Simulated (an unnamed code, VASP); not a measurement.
# Cross-check of AlP between VASP and the unnamed code, part 2 of 3

One calculation is typed for both programs; each brings its own data sets. How far apart do they land? The cell is taken from a series of runs on this material, whose earlier steps may have relaxed, scaled, displaced or heated it; both programs get it as it stands.

VASP 6.6.1 and the unnamed code.

So far: The starting structure; VASP: zone-centre phonons, LDA, pair 1.

## (3) the unnamed code: zone-centre phonons, LDA, pair 1

Level of this step: the unnamed code beside VASP: Kohn-Sham DFT, plane waves, LDA (unnamed code).

The unnamed code runs on its PAW soft_1 files.

The same cell, functional (in two slightly different forms) and mesh now go to the unnamed code, which takes its cutoff from its data sets.

input.yaml

```yaml
crystal:
  lattice:
    - [0.0, 2.7169490114, 2.7169490114]
    - [2.7169490114, 0.0, 2.7169490114]
    - [2.7169490114, 2.7169490114, 0.0]
  atoms:
    - { symbol: Al, position: [0.0, 0.0, 0.0] }
    - { symbol: P, position: [0.75, 0.75, 0.75] }
kpoints:
  mp_grid: { grid: [12, 12, 12] }
hamiltonian:
  xc: lda
  pseudopotentials: { kind: paw, paw: { folder: soft_1 }, xc_functional: pbe }
scf:
  occupations: { method: fixed }
output:
  eigenvalues: true
phonons:
  method: dfpt
  dielectric: true
  rigid_motions: translations
```

Started as:

```sh
$ dft run input.yaml --threads 4 --pin off --max-ram 10240MiB --backend cpu --events-out ev --progress --plain --runs-dir out
```

Numbers of over 12 decimals in the logs are rounded to 6 here.

The program printed:

```text
Engine: dft, x86_64-unknown-linux-gnu
Pseudopotentials: kind: paw
Pseudopotential: Al, paw, valence charge 3, recommended cutoff 420 eV (normal), soft_1/Al.paw
Pseudopotential: P, paw, valence charge 5, recommended cutoff 420 eV (normal), soft_1/P.paw
Functional definition: SPW92
  exchange = slater_x
  correlation = pw_c
Crystal: 2 atoms, lattice volume = 40.112 Å³
Basis set: ecut = 420 eV, 749 PW (Γ), exchange–correlation on 54×54×54 points (8 copies of the dense FFT grid, shifted against one another)
Bands: 8, of which v1, the nominal top of the filled ones, is band 4 counted from 1 (3 counted from 0)
Symmetry: 24 space group operations
k-points: 280 of 1728 (irreducible under 4 space group operations, time reversal used)
Non-local potential: Al, projectors of the file, l = 0: 2, l = 1: 2, l = 2: 1
Non-local potential: P, projectors of the file, l = 0: 2, l = 1: 2, l = 2: 1
PAW form: soft (Blöchl's): semilocal exchange-correlation on the pseudo side does not see the compensation charge
PAW frozen core: Al, regenerated for the run's functional, and the local potential with it (the file was generated under x = pbe(κ = 0.804, μ = 0.219515), c = pbe(β = 0.066725))
PAW frozen core: P, regenerated for the run's functional, and the local potential with it (the file was generated under x = pbe(κ = 0.804, μ = 0.219515), c = pbe(β = 0.066725))
PAW one-centre angular grid: Al, 110 points (default); XC on 64 Gauss nodes
PAW one-centre angular grid: P, 110 points (default); XC on 64 Gauss nodes
Initial density: superposition of atomic densities (chi_scale 0.1, normalization cell, long waves kept (reshape's long-wave potential 0.00 eV rms))
Initial wavefunctions: pseudopotential atomic-orbital guess
Functional: x = slater, c = lda
SCF iter   1: F=—  HF=-1240.425855 eV  |F-HF|=—  |Δ(HF+E_count)|=         —  Δρ=4.52e-2  dr2=1.07e0  ethr=3.10e-3  ⟨swp⟩=5.4  Hψ=16645  notcnv=0  defer=525
preconditioner: auto → none  [insulator: Δε(μ)=2.132 eV  Ē_g=10.243 eV  n_scr=8 (ndim 8)  ℏωp=16.6 eV  f_vac=0.000  ε∞_Penn≈3.6]
SCF iter   2: F=—  HF=-1240.073415 eV  |F-HF|=—  |Δ(HF+E_count)|=   3.52e-1  Δρ=1.80e-2  dr2=9.09e-2  ethr=3.10e-3  ⟨swp⟩=3.4  Hψ=6508  notcnv=0  defer=516
SCF iter   3: F=—  HF=-1240.044692 eV  |F-HF|=—  |Δ(HF+E_count)|=   2.87e-2  Δρ=5.93e-3  dr2=1.10e-2  ethr=1.14e-3  ⟨swp⟩=1.9  Hψ=2736  notcnv=0  defer=529
SCF iter   4: F=—  HF=-1240.041281 eV  |F-HF|=—  |Δ(HF+E_count)|=   3.41e-3  Δρ=5.20e-4  dr2=1.11e-4  ethr=1.37e-4  ⟨swp⟩=2.9  Hψ=3467  notcnv=0  defer=529
SCF iter   5: F=—  HF=-1240.041253 eV  |F-HF|=—  |Δ(HF+E_count)|=   2.87e-5  Δρ=4.73e-5  dr2=1.10e-6  ethr=1.39e-6  ⟨swp⟩=2.5  Hψ=3831  notcnv=0  defer=530
SCF iter   6: F=—  HF=-1240.041252 eV  |F-HF|=—  |Δ(HF+E_count)|=   4.02e-7  Δρ=1.60e-5  dr2=7.63e-8  ethr=1.38e-8  ⟨swp⟩=2.4  Hψ=3555  notcnv=0  defer=393
SCF iter   7: F=—  HF=-1240.041252 eV  |F-HF|=—  |Δ(HF+E_count)|=   2.35e-8  Δρ=1.90e-6  dr2=1.03e-9  ethr=9.54e-10  ⟨swp⟩=2.3  Hψ=3254  notcnv=0  defer=393
SCF iter   8: F=-1240.041252 eV  HF=-1240.041252 eV  |F-HF|=1.82e-12  |Δ(HF+E_count)|=  2.09e-10  Δρ=9.71e-8  dr2=4.31e-12  ethr=1.25e-12  ⟨swp⟩=10.4  Hψ=18842  notcnv=0
SCF 1 converged in 8 iterations: F = -1240.041252 eV  dr2 = 4.31e-12
  greatest PAW one-centre occupation: 0.770 electrons in one spin orbital (limit 2), on the P atom at site 1 (counted from 0), in its partial waves of l = 0
NSCF: frozen V_eff on 1 k-points
DFPT response loops at Γ: preconditioner auto → none (the input reference at scf.mixing.eps_inf says where Resta's filter doesn't serve); β = 0.50; Broyden in place of MSR1
── the response to a field inside a basis, on 12×12×12 k-points: an SCF that follows is theirs, and a resumed run solves both again ──
Bands: 5, of which v1, the nominal top of the filled ones, is band 4 counted from 1 (3 counted from 0)
k-points: 182 of 1728 (irreducible under 6 space group operations, time reversal used)
Initial density: handed on by an earlier stage of this run
Initial wavefunctions: pseudopotential atomic-orbital guess (no wavefunctions were taken with the density)
Eigensolver: Dense (182 Hₖ)
SCF iter   1: F=—  HF=-1240.040891 eV  |F-HF|=—  |Δ(HF+E_count)|=         —  Δρ=4.47e-5  dr2=1.19e-7  ethr=1.00e-1
preconditioner: auto → none  [insulator: Δε(μ)=1.518 eV  Ē_g=7.770 eV  n_scr=8 (ndim 8)  ℏωp=16.6 eV  f_vac=0.000  ε∞_Penn≈5.6]
SCF iter   2: F=-1240.040891 eV  HF=-1240.040891 eV  |F-HF|=4.08e-8  |Δ(HF+E_count)|=   1.20e-7  Δρ=2.26e-5  dr2=3.02e-8  ethr=1.49e-9
SCF 1 converged in 2 iterations: F = -1240.040891 eV  dr2 = 3.02e-8
  greatest PAW one-centre occupation: 0.771 electrons in one spin orbital (limit 2), on the P atom at site 1 (counted from 0), in its partial waves of l = 0
DFPT response loops at Γ: mixed as the last ones told, above
SCF converged after 8 iterations
Free energy (F): -1240.041252 eV
Harris-Foulkes:  -1240.041252 eV  (|F-HF|=1.82e-12)
Internal energy: -1240.041252 eV  (E = F + TS)
E sigma→0 (E₀):  -1240.041252 eV
Fermi energy:    4.991892 eV
--- Per-component energies (eV) ---
  E_band       = 3.981000
  E_kinetic    = 92.568481
  E_local      = -78.911206  (includes V_loc(G=0)·N_el)
  E_nonlocal   = 44.636498
  E_hartree    = 24.614625
  E_xc         = -110.041065
  E_vxc        = -91.312205  (∫ρ·V_xc dr)
  E_paw        = -974.659711  (= ΣΔE_a)
  E_vpaw       = -12.229831  (= ΣTr[D̂ρ^β])
  E_aug_tail   = -0.000004  (compensation charges beyond the density's cutoff)
  E_ewald      = -238.421940
  E_core_change = 0.173068  (= ΣΔE_core)
  E_smearing   = -0.000000  (= −TS)
  E_closure    = 0.000000  (closes the sum)
  Σ components = -1240.041252   (vs F -1240.041252, Δ=0.00e0)
--- Band table (eV; the first three rows and the last of 280) ---
  k-point 0: bands = ["-6.5972", "4.9919", "4.9919", "4.9919", "8.2177", "9.4868", "9.4868", "9.4868"]
  k-point 1: bands = ["-6.5185", "4.3439", "4.9201", "4.9201", "8.5675", "9.6271", "9.6271", "9.6350"]
  k-point 2: bands = ["-6.2878", "3.0810", "4.7447", "4.7447", "8.5382", "9.9250", "9.9250", "10.5929"]
  k-point 279: bands = ["-4.1328", "-0.0010", "1.7300", "2.0975", "9.2120", "10.9019", "11.0092", "11.2925"]
--- Phonons (Γ-DFPT): 2 representative perturbations + reference, on 280 of 1728 k-points (Σ response iterations 6) ---
  k mesh reduced under 4 symmetry operations, with k and −k counted as one. Each operation leaves every solved perturbation unchanged. A smaller set is not considered because the run solves the response to a homogeneous field
  ASR residual: 2.609e-5 → 0.000e0 eV/Å²; symmetrization residual: 4.440e-7 eV/Å²
  ASR residual per site (eV/Å²): 2.30e-5 2.61e-5
  Γ frequencies (cm⁻¹): 0.00 0.00 0.00 440.13 440.13 440.13
  ε∞ (high-frequency dielectric tensor):
        8.331647    -0.000000     0.000000
       -0.000000     8.331647     0.000000
        0.000000     0.000000     8.331647
  ε⁰ (static dielectric tensor: ions relaxed, cell fixed):
       10.491210     0.000000     0.000000
        0.000000    10.491210     0.000000
        0.000000     0.000000    10.491210
  ε⁰ − ε∞ (ionic part):
        2.159563     0.000000    -0.000000
        0.000000     2.159563    -0.000000
       -0.000000    -0.000000     2.159563
  softest optical mode at Γ: 440.13 cm⁻¹; the repairs (sum rule, projections) moved no ω² at Γ by more than (0.51 cm⁻¹)²
  Born effective charges Z* (e; rows j = field, columns β = displacement):
    site 0:
         2.21753    0.00000   -0.00000
         0.00000    2.21753    0.00000
        -0.00000    0.00000    2.21753
    site 1:
        -2.21753   -0.00000    0.00000
        -0.00000   -2.21753   -0.00000
         0.00000   -0.00000   -2.21753
  Z* charge neutrality: 3.842e-4 e pre-enforcement
  solved inside a basis spanned on kpoints, on 12×12×12 k-points, its susceptibility summed on 16×16×16: ε∞ is read to err by 2.3e-2, Z* by 7.4e-3 e (field_mesh: kpoints solves on kpoints); Z* is corrected for what the basis lacks
  optical modes at Γ without the LO–TO term, one row a degenerate level:
      ω (cm⁻¹)  modes    IR ((D/Å)²/amu)
        440.13      3            23.6024
  optical modes at Γ + LO–TO along q̂ = [1.0000, 0.0000, 0.0000]:
      ω (cm⁻¹)  modes    IR ((D/Å)²/amu)
        440.13      2            15.7349
        493.88      1             7.8675
  optical modes at Γ + LO–TO along q̂ = [0.0000, 1.0000, 0.0000]:
      ω (cm⁻¹)  modes    IR ((D/Å)²/amu)
        440.13      2            15.7349
        493.88      1             7.8675
  optical modes at Γ + LO–TO along q̂ = [0.0000, 0.0000, 1.0000]:
      ω (cm⁻¹)  modes    IR ((D/Å)²/amu)
        440.13      2            15.7349
        493.88      1             7.8675
```

It took 11 s on 4 threads of Intel Xeon Platinum 8488C (Sapphire Rapids), shared host; peak memory 0.63 GiB.

Reading the cycles: dr2 is the Hartree energy of the density residual (eV), the measure of convergence; HF is the Harris–Foulkes estimate of the energy, which meets the free energy F at convergence.

## (4) Side by side

Known differences besides the potentials themselves: fixed occupations in the unnamed code, narrow Gaussian smearing in VASP; VASP's response is taken on the typed mesh, the unnamed code refines its own for the field response alone; the cutoff is 420 eV in the unnamed code and 500 eV in VASP; VASP's log shows a relativistic correction to its local exchange, the unnamed code's none. Total energies have different zeros and are not compared.

Both answers:

| quantity | unnamed code | VASP | difference |
| --- | --- | --- | --- |
| ε∞ xx | 8.33 | 8.35 | -0.23 % |
| ε∞ yy | 8.33 | 8.35 | -0.23 % |
| ε∞ zz | 8.33 | 8.35 | -0.23 % |
| Born charge of Al1 (mean of the diagonal) (e) | 2.22 | 2.21 | 0.00 |
| Born charge of P2 (mean of the diagonal) (e) | -2.22 | -2.21 | 0.00 |
| optical mode 1 to 3 (cm⁻¹) | 440.1 | 440.5 | -0.08 % |

Modes are paired by rising frequency, not by their patterns, so a pair may set unlike modes beside each other; they are those without the splitting of longitudinal modes.

## (5) VASP: zone-centre phonons, LDA, pair 2

Second derivatives magnify differences that forces hide, and they need a tight electronic threshold. The cell compared in this pair holds 37.86 Å³, against 40.11 Å³ for the pair before.

INCAR

```
SYSTEM = AlP
PREC = Accurate
ENCUT = 500
EDIFF = 1E-08
NELM = 120
ISMEAR = 0
SIGMA = 0.01
LREAL = .FALSE.
ALGO = Normal
GGA = PW92
NBANDS = 10
LORBIT = 11
LWAVE = .FALSE.
LCHARG = .FALSE.
ISIF = 2
IBRION = 8
LEPSILON = .TRUE.
LASPH = .TRUE.
GGA_COMPAT = .FALSE.
EFERMI = MIDGAP
KPAR = 2
```

POSCAR

```
AlP
1.0
    0.1160042851      2.7242753361      2.7242753361
    2.7242753361      0.1160042851      2.7242753361
    2.7242753361      2.7242753361      0.1160042851
Al P
1 1
Direct
    0.9965244295      0.9965244295      0.9965244295
    0.7534755705      0.7534755705      0.7534755705
```

KPOINTS

```
Automatic mesh
0
Gamma
12 12 12
0 0 0
```

The projector-augmented-wave data sets are Al and P (LDA family, release 64).

Started as:

```sh
$ mpirun -np 2 vasp_std
```

The program printed:

```text
[banner, memory and clock lines left out]
running    2 mpi-ranks, on    1 nodes
[...]
[... a notice as in an earlier step ...]

 LDA part: xc-table for (Slater(with rela. corr.)+PW92), standard interpolation
 POSCAR, INCAR and KPOINTS ok, starting setup
[...]
entering main loop
       N       E                     dE             d eps       ncg     rms          rms(c)
DAV:   1     0.110866127497E+02    0.11087E+02   -0.31601E+03  3828   0.601E+02
DAV:   2    -0.109940990438E+02   -0.22081E+02   -0.21047E+02  4968   0.934E+01
DAV:   3    -0.118020543245E+02   -0.80796E+00   -0.80664E+00  4748   0.182E+01
DAV:   4    -0.118078584298E+02   -0.58041E-02   -0.58032E-02  4616   0.183E+00
[...]
DAV:  12    -0.113262130626E+02    0.38436E-06   -0.14778E-06  4178   0.568E-03    0.528E-03
DAV:  13    -0.113262130809E+02   -0.18222E-07   -0.10741E-07  4454   0.197E-03    0.721E-04
DAV:  14    -0.113262130786E+02    0.22056E-08   -0.12876E-08  2436   0.563E-04
   1 F= -.11326213E+02 E0= -.11326213E+02  d E =0.000000E+00
[...]
RMM:   8    -0.600528082701E-02   -0.55165E-08    0.56731E-09 16530   0.717E-05    0.349E-05
 first order change of Fermi-energy  -0.31798E+00
 force on displaced ion       1 direction 1 : -11.682   0.050   0.050
 Born effective charge ion    1 direction 1 :   2.188   0.058   0.058
 Linear response progress:
  Degree of freedom:   2/  2
       N       E                     dE             d eps       ncg     rms          rms(c)
RMM:   1    -0.503677840122E-01   -0.50368E-01    0.37030E-02 22347   0.148E+00
RMM:   2    -0.491854345306E-01    0.11823E-02   -0.84329E-04 14763   0.212E-01    0.121E-01
RMM:   3    -0.494780173093E-01   -0.29258E-03   -0.14547E-04 15415   0.622E-02    0.634E-02
RMM:   4    -0.499669017060E-01   -0.48888E-03   -0.99051E-05 15366   0.470E-02    0.154E-02
[...]
RMM:  10    -0.499763321509E-01   -0.26360E-07    0.12335E-08 17165   0.143E-05    0.138E-05
RMM:  11    -0.499763013984E-01    0.30752E-07    0.22962E-08 16517   0.117E-05    0.414E-06
RMM:  12    -0.499763106536E-01   -0.92552E-08   -0.14591E-08 15423   0.554E-06    0.102E-06
 first order change of Fermi-energy   0.31836E+00
 force on displaced ion       2 direction 1 : -11.684   0.051   0.051
 Born effective charge ion    2 direction 1 :  -2.190  -0.058  -0.058
 Born effective charges drift removed
 Linear response finished
```

OUTCAR, selected parts (step 5):

```text
  Total        1.3490142      1.3490142      1.3490142     -0.6755523     -0.6755523     -0.6755523
  in kB       57.0940989     57.0940989     57.0940989    -28.5912853    -28.5912853    -28.5912853
  external PRESSURE =      57.0940989 kB  Pullay stress =       0.0000000 kB

 POSITION                                       TOTAL-FORCE (eV/Angst)
 -----------------------------------------------------------------------------------
      5.54521      5.54521      5.54521        -0.001294     -0.001294     -0.001294
      4.19276      4.19276      4.19276         0.001294      0.001294      0.001294
 -----------------------------------------------------------------------------------
    total drift:                                0.000110      0.000110      0.000110

 MACROSCOPIC STATIC DIELECTRIC TENSOR (including local field effects in DFT)
 ------------------------------------------------------
           8.417271     0.113315     0.113315
           0.113315     8.417271     0.113315
           0.113315     0.113315     8.417271
 ------------------------------------------------------

 MACROSCOPIC STATIC DIELECTRIC TENSOR IONIC CONTRIBUTION
 ------------------------------------------------------
           1.964026     0.114672     0.114672
           0.114672     1.964026     0.114672
           0.114672     0.114672     1.964026
 ------------------------------------------------------

[... 2 further parts left out ...]
```

## (6) the unnamed code: zone-centre phonons, LDA, pair 2

The same cell, functional (in two slightly different forms) and mesh now go to the unnamed code, which takes its cutoff from its data sets.

The cell is taken from a series of runs on this material, whose earlier steps may have relaxed, scaled, displaced or heated it; both programs get it as it stands.

input.yaml, the sections that differ from step 3:

```yaml
crystal:
  lattice:
    - [0.1160042851, 2.7242753361, 2.7242753361]
    - [2.7242753361, 0.1160042851, 2.7242753361]
    - [2.7242753361, 2.7242753361, 0.1160042851]
  atoms:
    - { symbol: Al, position: [-0.0034755705, -0.0034755705, -0.0034755705] }
    - { symbol: P, position: [0.7534755705, 0.7534755705, 0.7534755705] }
# kpoints, hamiltonian, scf, output, phonons: as in step 3
```

Started as:

```sh
$ dft run input.yaml --threads 4 --pin off --max-ram 10240MiB --backend cpu --events-out ev --progress --plain --runs-dir out
```

The program printed:

```text
[...]
Crystal: 2 atoms, lattice volume = 37.856 Å³
Basis set: ecut = 420 eV, 749 PW (Γ), exchange–correlation on 54×54×54 points (8 copies of the dense FFT grid, shifted against one another)
Bands: 8, of which v1, the nominal top of the filled ones, is band 4 counted from 1 (3 counted from 0)
Symmetry: 6 space group operations
k-points: 476 of 1728 (irreducible under 2 space group operations, time reversal used)
[...]
optical modes at Γ + LO–TO along q̂ = [1.0000, 0.0000, 0.0000]:
      ω (cm⁻¹)  modes    IR ((D/Å)²/amu)
[...]
optical modes at Γ + LO–TO along q̂ = [0.0000, 1.0000, 0.0000]:
      ω (cm⁻¹)  modes    IR ((D/Å)²/amu)
[...]
521.10      1             7.7228
  optical modes at Γ + LO–TO along q̂ = [0.0000, 0.0000, 1.0000]:
      ω (cm⁻¹)  modes    IR ((D/Å)²/amu)
        468.05      1             8.1029
        469.85      1             7.2969
        521.10      1             7.7228
[key lines of the parts left out:]
SCF converged after 8 iterations
Free energy (F): -1239.959515 eV
Fermi energy:    5.816044 eV
```

Run time: 15 s. Hardware: 4 threads of Intel Xeon Platinum 8488C (Sapphire Rapids), shared host; peak memory 0.78 GiB.

## (7) Comparison

The two programs side by side:

| quantity | unnamed code | VASP | difference |
| --- | --- | --- | --- |
| ε∞ xx | 8.39 | 8.42 | -0.27 % |
| ε∞ yy | 8.39 | 8.42 | -0.27 % |
| ε∞ zz | 8.39 | 8.42 | -0.27 % |
| Born charge of Al1 (mean of the diagonal) (e) | 2.19 | 2.19 | 0.00 |
| Born charge of P2 (mean of the diagonal) (e) | -2.19 | -2.19 | 0.00 |
| optical mode 1 (cm⁻¹) | 467.1 | 467.3 | -0.06 % |
| optical mode 2 to 3 (cm⁻¹) | 469.9 | 470.4 | -0.12 % |

Modes are paired by rising frequency, not by their patterns, so a pair may set unlike modes beside each other; they are those without the splitting of longitudinal modes.

(Part 2 of 3 ends here.)

[Lines on the potential files, build, host, timing and source positions are cut from VASP's logs without a mark.]

[Logs are printed without paths, hosts, clocks, repeated set-up lines and the standing remarks that a program may print on its own settings, such as how far it seeks lower states.]

[Hosts, paths, dates, database ids (printed as entryN), source tags and the programs' standing remarks are cut or masked in the printed files.]

[VASP runs that did not converge can be left out without a line of their own.]
